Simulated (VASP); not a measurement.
# Interstitial C in a supercell of Zn (Zinc), part 2 of 3

Wanted: what interstitial C costs in Zn (Zinc) and how the lattice relaxes round it. The start is a cell from a database of measured crystal structures.

VASP 6.6.1, plane waves and PAW; the level of theory is named at each step.

So far. Step 2 (Relaxing the host crystal): An edge changed by 10 % against the database cell. In a metal the coarse mesh may share the blame. Step 3 (Relax the host again, on a new basis): The run ended after 2 ionic steps, 0.000 eV below its first step, once forces and stress met EDIFFG = -0.02.

The database entry behind the starting cell differs from later determinations by our own check (about 0.3 % long), so it need not match the best structure at ambient conditions.

## Step 4: The perfect supercell

Level of this step: PBEsol; plane waves and PAW (Zn) (VASP).

System of this step: Zn (Zinc). The structure is hexagonal, space group P6_3/mmc (No. 194). Conventional cell: a = 2.683 Å, b = 2.683 Å, c = 4.466 Å, α = 90.00°, β = 90.00°, γ = 120.00°. Nearest to Zn lie 12 Zn at 2.68 to 2.72 Å.

The same cell, mesh and cutoff without the defect give the energy to subtract and, in a gapped host, the band edges to count from, so that most errors cancel.

Contents of INCAR:

```
SYSTEM = Zn
PREC = Normal
ENCUT = 400
EDIFF = 1E-05
NELM = 120
ISMEAR = 1
SIGMA = 0.2
LREAL = Auto
ALGO = Fast
GGA = PS
LORBIT = 11
LWAVE = .FALSE.
LCHARG = .FALSE.
KPAR = 4
```

Contents of POSCAR:

```
Zn
1.0
    8.0491017816      0.0000000000      0.0000000000
   -4.0245508908      6.9707266203      0.0000000000
    0.0000000000      0.0000000000      8.9313288168
Zn
36
Direct
    0.2222222222      0.1111111111      0.3750000000
    0.2222222222      0.1111111111      0.8750000000
    0.2222222222      0.4444444444      0.3750000000
    0.2222222222      0.4444444444      0.8750000000
    0.2222222222      0.7777777778      0.3750000000
    0.2222222222      0.7777777778      0.8750000000
    0.5555555556      0.1111111111      0.3750000000
    0.5555555556      0.1111111111      0.8750000000
    0.5555555556      0.4444444444      0.3750000000
    0.5555555556      0.4444444444      0.8750000000
    0.5555555556      0.7777777778      0.3750000000
    0.5555555556      0.7777777778      0.8750000000
    0.8888888889      0.1111111111      0.3750000000
    0.8888888889      0.1111111111      0.8750000000
    0.8888888889      0.4444444444      0.3750000000
    0.8888888889      0.4444444444      0.8750000000
    0.8888888889      0.7777777778      0.3750000000
    0.8888888889      0.7777777778      0.8750000000
    0.1111111111      0.2222222222      0.1250000000
    0.1111111111      0.2222222222      0.6250000000
    0.1111111111      0.5555555556      0.1250000000
    0.1111111111      0.5555555556      0.6250000000
    0.1111111111      0.8888888889      0.1250000000
    0.1111111111      0.8888888889      0.6250000000
    0.4444444444      0.2222222222      0.1250000000
    0.4444444444      0.2222222222      0.6250000000
    0.4444444444      0.5555555556      0.1250000000
    0.4444444444      0.5555555556      0.6250000000
    0.4444444444      0.8888888889      0.1250000000
    0.4444444444      0.8888888889      0.6250000000
    0.7777777778      0.2222222222      0.1250000000
    0.7777777778      0.2222222222      0.6250000000
    0.7777777778      0.5555555556      0.1250000000
    0.7777777778      0.5555555556      0.6250000000
    0.7777777778      0.8888888889      0.1250000000
    0.7777777778      0.8888888889      0.6250000000
```

Contents of KPOINTS:

```
Automatic mesh
0
Gamma
5 5 4
0 0 0
```

PAW data sets: Zn (PBE family, release 64).

On the command line:

```sh
> mpirun -np 4 vasp_std
```

Log:

```text
[banner, memory and clock lines left out]
running    4 mpi-ranks, on    1 nodes
 distrk:  each k-point on    1 cores,    4 groups
 distr:  one band on    1 cores,    1 groups

 POSCAR found type information on POSCAR Zn
 POSCAR found :  1 types and      36 ions
 [... a notice as in an earlier step ...]

 LDA part: xc-table for (Slater+PW92), standard interpolation
 POSCAR, INCAR and KPOINTS ok, starting setup
 FFT: planning ... GRIDC
 FFT: planning ... GRID_SOFT
 FFT: planning ... GRID
 WAVECAR not read
 entering main loop
       N       E                     dE             d eps       ncg     rms          rms(c)
DAV:   1     0.377162830063E+04    0.37716E+04   -0.15770E+05  7770   0.231E+03
DAV:   2     0.466900777924E+03   -0.33047E+04   -0.32135E+04  7770   0.559E+02
DAV:   3    -0.347121565896E+02   -0.50161E+03   -0.47976E+03  7823   0.191E+02
DAV:   4    -0.625590496647E+02   -0.27847E+02   -0.27328E+02  8318   0.531E+01
DAV:   5    -0.628138243930E+02   -0.25477E+00   -0.25322E+00  8171   0.487E+00    0.211E+01
RMM:   6    -0.570693297013E+02    0.57445E+01   -0.30713E+01  8212   0.199E+01    0.155E+01
RMM:   7    -0.567911637410E+02    0.27817E+00   -0.98435E-01  8683   0.439E+00    0.797E+00
RMM:   8    -0.566360903445E+02    0.15507E+00   -0.15573E-01  8566   0.811E-01    0.681E-01
RMM:   9    -0.566346544299E+02    0.14359E-02   -0.43161E-02  8794   0.909E-01    0.444E-01
RMM:  10    -0.566340348365E+02    0.61959E-03   -0.62511E-03  8639   0.241E-01    0.535E-02
RMM:  11    -0.566340614173E+02   -0.26581E-04   -0.41977E-04  8785   0.727E-02    0.163E-02
RMM:  12    -0.566340664477E+02   -0.50304E-05   -0.49129E-05  6556   0.189E-02
   1 F= -.56634066E+02 E0= -.56634714E+02  d E =0.194333E-02
```

Run time: 2.3 min. Hardware: 4 MPI ranks of Intel Xeon 6975P-C (Granite Rapids), shared host; peak memory 3.3 GiB; 9.1 min of CPU time.

OUTCAR, selected parts (step 4):

```text
  LATTYP: Found a hexagonal cell.
 ALAT       =     8.0491017816
 C/A-ratio  =     1.1096056503

 Found     15 irreducible k-points:

   k-points           NKPTS =     15   k-points in BZ     NKDIM =     15   number of bands    NBANDS=    259

   dimension x,y,z NGX =    40 NGY =   40 NGZ =   48
   dimension x,y,z NGXF=    80 NGYF=   80 NGZF=   96

   ENCUT  =  400.0 eV  29.40 Ry    5.42 a.u.  13.13 13.13 14.56*2*pi/ulx,y,z

   NELECT =     432.0000    total number of electrons

 E-fermi :   3.6999

 k-point     1 :       0.0000    0.0000    0.0000
  band No.  band energies     occupation
    ...
    205       2.8571      2.00000
    206       2.8572      2.00000
    207       2.8572      2.00000
    208       3.0321      2.00002
    209       3.0321      2.00002
    210       3.9704     -0.06673
    211       3.9704     -0.06673
    212       3.9704     -0.06673
    213       3.9704     -0.06673
    214       4.1215     -0.01111
    ...

 k-point     2 :       0.2000   -0.0000    0.0000
  band No.  band energies     occupation
    ...
    212       3.0251      2.00002
    213       3.3343      2.02673
    214       3.5248      2.01388
    215       3.6799      1.16856
    216       3.6799      1.16854
    217       3.8018      0.24951
    218       3.8018      0.24943
    219       4.3765     -0.00002
    220       4.3765     -0.00002
    221       4.9246     -0.00000
    ...

  Total        1.1763449      1.1763449     -1.7658587     -0.0000000     -0.0000000     -0.0000000
  in kB        3.7610031      3.7610031     -5.6457934     -0.0000000     -0.0000000     -0.0000000
  external PRESSURE =       0.6254043 kB  Pullay stress =       0.0000000 kB

  energy-cutoff  :      400.00
  volume of cell :      501.12
      direct lattice vectors                 reciprocal lattice vectors
     8.049101782  0.000000000  0.000000000     0.124237465  0.071728534  0.000000000
    -4.024550891  6.970726620  0.000000000     0.000000000  0.143457068  0.000000000
     0.000000000  0.000000000  8.931328817     0.000000000  0.000000000  0.111965422

 POSITION                                       TOTAL-FORCE (eV/Angst)
 -----------------------------------------------------------------------------------
      1.34152      0.77453      3.34925         0.000000      0.000000     -0.000000
      1.34152      0.77453      7.81491         0.000000      0.000000      0.000000
      0.00000      3.09810      3.34925         0.000000     -0.000000      0.000000
      0.00000      3.09810      7.81491         0.000000     -0.000000     -0.000000
     -1.34152      5.42168      3.34925         0.000000      0.000000      0.000000
     -1.34152      5.42168      7.81491         0.000000      0.000000     -0.000000
      4.02455      0.77453      3.34925        -0.000000     -0.000000     -0.000000
      4.02455      0.77453      7.81491        -0.000000     -0.000000      0.000000
      2.68303      3.09810      3.34925         0.000000      0.000000      0.000000
      2.68303      3.09810      7.81491         0.000000     -0.000000     -0.000000
      1.34152      5.42168      3.34925         0.000000      0.000000      0.000000
      1.34152      5.42168      7.81491         0.000000      0.000000      0.000000
      6.70758      0.77453      3.34925         0.000000      0.000000      0.000000
      6.70758      0.77453      7.81491         0.000000     -0.000000      0.000000
      5.36607      3.09810      3.34925         0.000000      0.000000     -0.000000
      5.36607      3.09810      7.81491         0.000000      0.000000      0.000000
      4.02455      5.42168      3.34925         0.000000      0.000000      0.000000
      4.02455      5.42168      7.81491         0.000000      0.000000     -0.000000
      0.00000      1.54905      1.11642         0.000000      0.000000      0.000000
      0.00000      1.54905      5.58208        -0.000000      0.000000     -0.000000
     -1.34152      3.87263      1.11642        -0.000000      0.000000     -0.000000
     -1.34152      3.87263      5.58208        -0.000000     -0.000000      0.000000
     -2.68303      6.19620      1.11642        -0.000000     -0.000000      0.000000
     -2.68303      6.19620      5.58208        -0.000000     -0.000000      0.000000
      2.68303      1.54905      1.11642        -0.000000     -0.000000     -0.000000
      2.68303      1.54905      5.58208        -0.000000      0.000000     -0.000000
      1.34152      3.87263      1.11642        -0.000000     -0.000000      0.000000
      1.34152      3.87263      5.58208        -0.000000     -0.000000      0.000000
     -0.00000      6.19620      1.11642        -0.000000     -0.000000     -0.000000
     -0.00000      6.19620      5.58208        -0.000000     -0.000000      0.000000
      5.36607      1.54905      1.11642        -0.000000     -0.000000     -0.000000
      5.36607      1.54905      5.58208        -0.000000      0.000000     -0.000000
      4.02455      3.87263      1.11642        -0.000000     -0.000000     -0.000000
      4.02455      3.87263      5.58208        -0.000000     -0.000000      0.000000
      2.68303      6.19620      1.11642        -0.000000     -0.000000     -0.000000
      2.68303      6.19620      5.58208        -0.000000     -0.000000     -0.000000
 -----------------------------------------------------------------------------------
    total drift:                               -0.000000     -0.000000      0.000000

  FREE ENERGIE OF THE ION-ELECTRON SYSTEM (eV)
  ---------------------------------------------------
  free  energy   TOTEN  =       -56.6340664477 eV

  energy  without entropy=      -56.6360097777  energy(sigma->0) =      -56.63471422

 total charge
# of ion       s       p       d       tot
------------------------------------------
    1        0.592   0.507   9.726  10.824
    2        0.592   0.507   9.726  10.824
    3        0.592   0.507   9.726  10.824
    4        0.592   0.507   9.726  10.824
    5        0.592   0.507   9.726  10.824
    6        0.592   0.507   9.726  10.824
    7        0.592   0.507   9.726  10.824
    8        0.592   0.507   9.726  10.824
    9        0.592   0.507   9.726  10.824
   10        0.592   0.507   9.726  10.824
   11        0.592   0.507   9.726  10.824
   12        0.592   0.507   9.726  10.824
   13        0.592   0.507   9.726  10.824
   14        0.592   0.507   9.726  10.824
   15        0.592   0.507   9.726  10.824
   16        0.592   0.507   9.726  10.824
   17        0.592   0.507   9.726  10.824
   18        0.592   0.507   9.726  10.824
   19        0.592   0.507   9.726  10.824
   20        0.592   0.507   9.726  10.824
   21        0.592   0.507   9.726  10.824
   22        0.592   0.507   9.726  10.824
   23        0.592   0.507   9.726  10.824
   24        0.592   0.507   9.726  10.824
   25        0.592   0.507   9.726  10.824
   26        0.592   0.507   9.726  10.824
   27        0.592   0.507   9.726  10.824
   28        0.592   0.507   9.726  10.824
   29        0.592   0.507   9.726  10.824
   30        0.592   0.507   9.726  10.824
   31        0.592   0.507   9.726  10.824
   32        0.592   0.507   9.726  10.824
   33        0.592   0.507   9.726  10.824
   34        0.592   0.507   9.726  10.824
   35        0.592   0.507   9.726  10.824
   36        0.592   0.507   9.726  10.824
--------------------------------------------------
tot         21.295  18.244 350.122 389.660

[... 2 parts as in an earlier step ...]

[... 7 further parts left out ...]
```

This step gave:

* electronic cycles: 12
* electrons: 432
* free energy (TOTEN): -56.6341 eV
* energy at zero smearing: -56.6347 eV
* Fermi energy: 3.700 eV

The host is treated as a metal, as its relaxation found a gap under 0.3 eV or none, and only the neutral defect is run.

## Step 5: Reference C

This step: PBEsol; plane waves and PAW (C) (VASP 6.6.1).

System of this step: C. Symmetry: Fd-3m, No. 227, cubic system. The conventional cell has a = 3.570 Å, b = 3.570 Å, c = 3.570 Å, α = 90.00°, β = 90.00°, γ = 90.00°. Nearest to C lie 4 C at 1.55 Å.

The reference for C is its crystal, relaxed at the cutoff of the large cell.

Contents of INCAR:

```
SYSTEM = C
PREC = Normal
ENCUT = 400
EDIFF = 1E-05
NELM = 120
ISMEAR = 0
SIGMA = 0.1
LREAL = Auto
ALGO = Fast
GGA = PS
NBANDS = 10
LORBIT = 11
LWAVE = .FALSE.
LCHARG = .FALSE.
KPAR = 4
IBRION = 2
NSW = 25
ISIF = 3
EDIFFG = -0.02
POTIM = 0.4
```

Contents of POSCAR:

```
C
1.0
    0.0000000000      1.7850000000      1.7850000000
    1.7850000000      0.0000000000      1.7850000000
    1.7850000000      1.7850000000      0.0000000000
C
2
Direct
    0.0000000000      0.0000000000      0.0000000000
    0.2500000000      0.2500000000      0.2500000000
```

Contents of KPOINTS:

```
Automatic mesh
0
Gamma
13 13 13
0 0 0
```

PAW data sets: C (PBE family, release 64).

On the command line:

```sh
> mpirun -np 4 vasp_std
```

Log:

```text
[banner, memory and clock lines left out]
running    4 mpi-ranks, on    1 nodes
 distrk:  each k-point on    1 cores,    4 groups
 distr:  one band on    1 cores,    1 groups

 POSCAR found type information on POSCAR C
 POSCAR found :  1 types and       2 ions
|                                                                             |
|               ----> ADVICE to this user running VASP <----                  |
|                                                                             |
|     You have a (more or less) 'small supercell' and for smaller cells       |
|     it is recommended to use the reciprocal-space projection scheme!        |
|     The real-space optimization is not efficient for small cells and it     |
|     is also less accurate ...                                               |
|     Therefore, set LREAL=.FALSE. in the INCAR file.                         |
|                                                                             |

 [... a notice as in an earlier step ...]

 LDA part: xc-table for (Slater+PW92), standard interpolation
 POSCAR, INCAR and KPOINTS ok, starting setup
 FFT: planning ... GRIDC
 FFT: planning ... GRID_SOFT
 FFT: planning ... GRID
 WAVECAR not read
 entering main loop
       N       E                     dE             d eps       ncg     rms          rms(c)
DAV:   1    -0.443189789702E+01   -0.44319E+01   -0.41853E+03  1754   0.636E+02
DAV:   2    -0.196317558377E+02   -0.15200E+02   -0.14511E+02  2296   0.107E+02
DAV:   3    -0.199059194078E+02   -0.27416E+00   -0.27373E+00  1984   0.113E+01
DAV:   4    -0.199063794862E+02   -0.46008E-03   -0.46006E-03  1818   0.543E-01
DAV:   5    -0.199063799242E+02   -0.43803E-06   -0.43800E-06  1912   0.162E-02    0.562E+00
RMM:   6    -0.194256565575E+02    0.48072E+00   -0.17913E-01  1680   0.309E+00    0.332E+00
RMM:   7    -0.192567879253E+02    0.16887E+00   -0.25611E-01  1680   0.388E+00    0.685E-01
RMM:   8    -0.192575596370E+02   -0.77171E-03   -0.77494E-03  1680   0.902E-01    0.602E-02
RMM:   9    -0.192576196239E+02   -0.59987E-04   -0.60963E-04  1674   0.234E-01    0.245E-02
RMM:  10    -0.192576291606E+02   -0.95367E-05   -0.63049E-05  1651   0.654E-02
   1 F= -.19257629E+02 E0= -.19257629E+02  d E =-.192576E+02
 curvature:   0.00 expect dE= 0.000E+00 dE for cont linesearch  0.000E+00
 trial: gam= 0.00000 g(F)=  0.148E-44 g(S)=  0.258E-01 ort = 0.000E+00 (trialstep = 0.100E+01)
 search vector abs. value=  0.258E-01
 bond charge predicted
       N       E                     dE             d eps       ncg     rms          rms(c)
DAV:   1    -0.192651555931E+02   -0.75360E-02   -0.40444E-01  1862   0.552E+00    0.588E-01
RMM:   2    -0.192603214299E+02    0.48342E-02   -0.40645E-03  1680   0.564E-01    0.324E-01
RMM:   3    -0.192583616648E+02    0.19598E-02   -0.24195E-03  1680   0.386E-01    0.334E-02
RMM:   4    -0.192583660542E+02   -0.43894E-05   -0.97465E-05  1669   0.105E-01
   2 F= -.19258366E+02 E0= -.19258366E+02  d E =-.736894E-03
 trial-energy change:   -0.000737  1 .order   -0.000151   -0.025811    0.025509
 step:   0.5200(harm=  0.5029)  dis= 0.00000  next Energy=   -19.264423 (dE=-0.679E-02)
 bond charge predicted
       N       E                     dE             d eps       ncg     rms          rms(c)
DAV:   1    -0.192659892313E+02   -0.76276E-02   -0.91460E-02  1790   0.260E+00    0.280E-01
RMM:   2    -0.192649071294E+02    0.10821E-02   -0.89370E-04  1680   0.262E-01    0.155E-01
RMM:   3    -0.192644698939E+02    0.43724E-03   -0.54436E-04  1680   0.182E-01    0.137E-02
RMM:   4    -0.192644702260E+02   -0.33216E-06   -0.22079E-05  1508   0.499E-02
   3 F= -.19264470E+02 E0= -.19264470E+02  d E =-.684107E-02
 curvature:  -0.25 expect dE=-0.827E-07 dE for cont linesearch -0.827E-07
 trial: gam=-0.00356 g(F)=  0.189E-44 g(S)=  0.329E-06 ort = 0.922E-04 (trialstep = 0.904E+00)
 search vector abs. value=  0.104E-09
 reached required accuracy - stopping structural energy minimisation
```

It took 1.6 s on 4 MPI ranks; peak memory 0.38 GiB.

Parts of OUTCAR (step 5):

```text
   k-points           NKPTS =     84   k-points in BZ     NKDIM =     84   number of bands    NBANDS=     10

   ENCUT  =  400.0 eV  29.40 Ry    5.42 a.u.   4.12  4.12  4.12*2*pi/ulx,y,z

   NELECT =       8.0000    total number of electrons

 E-fermi :  10.4670

 k-point     1 :       0.0000    0.0000    0.0000
  band No.  band energies     occupation
      1     -11.7974      2.00000
      2       9.9826      2.00000
      3       9.9837      2.00000
      4       9.9837      2.00000
      5      15.5671      0.00000
      6      15.5689      0.00000
      7      15.5689      0.00000
      8      23.7255      0.00000
      9      29.1484      0.00000
    ...

  Total       -0.0023845     -0.0023845     -0.0023845     -0.0000000      0.0000000     -0.0000000
  in kB       -0.3427099     -0.3427099     -0.3427099     -0.0000000      0.0000000     -0.0000000
  external PRESSURE =      -0.3427099 kB  Pullay stress =       0.0000000 kB

 POSITION                                       TOTAL-FORCE (eV/Angst)
 -----------------------------------------------------------------------------------
      0.00000      0.00000      0.00000        -0.000000     -0.000000     -0.000000
      0.88652      0.88652      0.88652         0.000000      0.000000      0.000000
 -----------------------------------------------------------------------------------
    total drift:                               -0.000000     -0.000000      0.000000

  FREE ENERGIE OF THE ION-ELECTRON SYSTEM (eV)
  ---------------------------------------------------
  free  energy   TOTEN  =       -19.2644702260 eV

  energy  without entropy=      -19.2644702260  energy(sigma->0) =      -19.26447023

[... 1 part as in an earlier step ...]

[... 15 further parts left out ...]
```

CONTCAR:

```
C
   1.00000000000000
     0.0000000000000000    1.7730391951501643    1.7730391951501643
     1.7730391951501643   -0.0000000000000000    1.7730391951501643
     1.7730391951501643    1.7730391951501643    0.0000000000000000
  C
     2
Direct
     0.0000000000000000    0.0000000000000000    0.0000000000000000
     0.2500000000000000    0.2500000000000000    0.2500000000000000
```

The gap is read on the k-mesh alone, so it is an upper bound where the band edges lie off the mesh. The run keeps the 48 symmetry operations of its start, so it cannot find a distortion of lower symmetry.

Step by step:

| step | energy less that of the first step (eV) | largest force (eV/Å) | pressure (GPa) | volume (Å³) |
| --- | --- | --- | --- | --- |
| 1 | 0.0000 | 0.0000 | -9.41 | 11.37 |
| 2 | -0.0007 | 0.0000 | 9.66 | 10.94 |
| 3 | -0.0068 | 0.0000 | -0.03 | 11.15 |

| conventional cell, symmetrised | before | after | change |
| --- | --- | --- | --- |
| a (Å) | 3.570 | 3.546 | -0.7 % |
| b (Å) | 3.570 | 3.546 | -0.7 % |
| c (Å) | 3.570 | 3.546 | -0.7 % |
| volume (Å³/atom) | 5.69 | 5.57 | -2.0 % |

The relaxed structure:

```xyz
2
Lattice="0.0000 1.7730 1.7730 1.7730 0.0000 1.7730 1.7730 1.7730 0.0000" Properties=species:S:1:pos:R:3 pbc="T T T"
C     0.0000    0.0000    0.0000
C     0.8865    0.8865    0.8865
```

This step gave:

* electronic cycles: 18
* electrons: 8
* free energy (TOTEN): -19.26 eV
* Fermi energy: 10.47 eV
* metallic: no
* gap on the k-mesh: 4.030 eV
* least direct gap on the k-mesh: 5.583 eV

The run ended after 3 ionic steps, 0.007 eV below its first step, once forces and stress met EDIFFG = -0.02.

Energy at zero smearing: -19.26447 eV.

(Continued in part 3 of 3.)

[Lines on the potential files, build, host, timing and source positions are cut from VASP's logs without a mark.]

[Logs are printed without paths, hosts, clocks, repeated set-up lines and the standing remarks that a program may print on its own settings, such as how far it seeks lower states.]

[Hosts, paths, dates, database ids (printed as entryN), source tags and the programs' standing remarks are cut or masked in the printed files.]

[Runs that stopped without an error message from VASP are left out.]

[In band tables of VASP the shares of atoms and orbitals are scaled to a sum of 1 inside the atoms' spheres.]
